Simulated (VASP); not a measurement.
# Li16AsS7 (a cell with a defect): single point with PBE

Crystal: Li16AsS7 (a cell with a defect).

```
Li As S
1.0
     0.00000    5.67034    5.67034
     5.67034    0.00000    5.67034
     5.67034    5.67034    0.00000
Li As S
16 1 7
Direct
  0.37405 0.37405 0.37405
  0.37405 0.37405 0.87784
  0.37405 0.87784 0.37405
  0.37155 0.87615 0.87615
  0.87784 0.37405 0.37405
  0.87615 0.37155 0.87615
  0.87615 0.87615 0.37155
  0.87615 0.87615 0.87615
  0.12385 0.12385 0.12385
  0.12385 0.12385 0.62845
  0.12385 0.62845 0.12385
  0.12216 0.62595 0.62595
  0.62845 0.12385 0.12385
  0.62595 0.12216 0.62595
  0.62595 0.62595 0.12216
  0.62595 0.62595 0.62595
  0.00000 0.00000 0.00000
  0.00000 0.00000 0.50000
  0.00000 0.50000 0.00000
  0.00000 0.50000 0.50000
  0.50000 0.00000 0.00000
  0.50000 0.00000 0.50000
  0.50000 0.50000 0.00000
  0.50000 0.50000 0.50000
```

```
Program                : VASP 6.6.1
Task                   : single point
Functional             : PBE
Potentials or basis    : VASP PAW PBE potentials, release 64 (Li_sv, As, S)
Cutoff                 : 520 eV
k mesh                 : 3 × 3 × 3
Occupations            : fermi-dirac, width 0.01 eV
Spin                   : no spin polarisation
Dipole correction      : no
Charge                 : -1
Further INCAR settings : LREAL = Auto; ALGO = Normal; EDIFF = 1e-07; NBANDS = 66; NELECT = 96.0
```

The largest force is 0.036 eV/Å and the band gap on the k mesh is 1.83 eV, direct.

Forces on the atoms (eV/Å):
```
Li  -0.002 -0.002 -0.002
Li   0.002  0.002 -0.002
Li   0.002 -0.002  0.002
Li  -0.021  0.021  0.021
Li  -0.002  0.002  0.002
Li   0.021 -0.021  0.021
Li   0.021  0.021 -0.021
Li  -0.021 -0.021 -0.021
Li   0.021  0.021  0.021
Li  -0.021 -0.021  0.021
Li  -0.021  0.021 -0.021
Li   0.002 -0.002 -0.002
Li   0.021 -0.021 -0.021
Li  -0.002  0.002 -0.002
Li  -0.002 -0.002  0.002
Li   0.002  0.002  0.002
As   0.000  0.000  0.000
S    0.000  0.000  0.000
S    0.000  0.000  0.000
S    0.000  0.000  0.000
S    0.000  0.000  0.000
S    0.000  0.000  0.000
S    0.000  0.000  0.000
S    0.000  0.000  0.000
```

Levels at points of the mesh, in eV from the valence-band top:
| k point | band 44 | band 45 | band 46 | band 47 | band 48 | band 49 | band 50 | band 51 | band 52 | band 53 |
| --- | --- | --- | --- | --- | --- | --- | --- | --- | --- | --- |
| (0.00, 0.00, 0.00) | -1.77 | -1.77 | 0.00 | 0.00 | 0.00 | 1.83 | 1.88 | 1.88 | 2.96 | 4.56 |

It took 120 s on 1 thread of Intel(R) Xeon(R) 6975P-C (Granite Rapids), on a shared host, peak memory 0.48 GiB.

Caveat: the cell carries a net charge on a neutralising background, which shifts energy and pressure; the cell is charged against a uniform background, so pressure and absolute levels hang on convention. A hybrid or GW would open this gap; PBE tends to underestimate it.
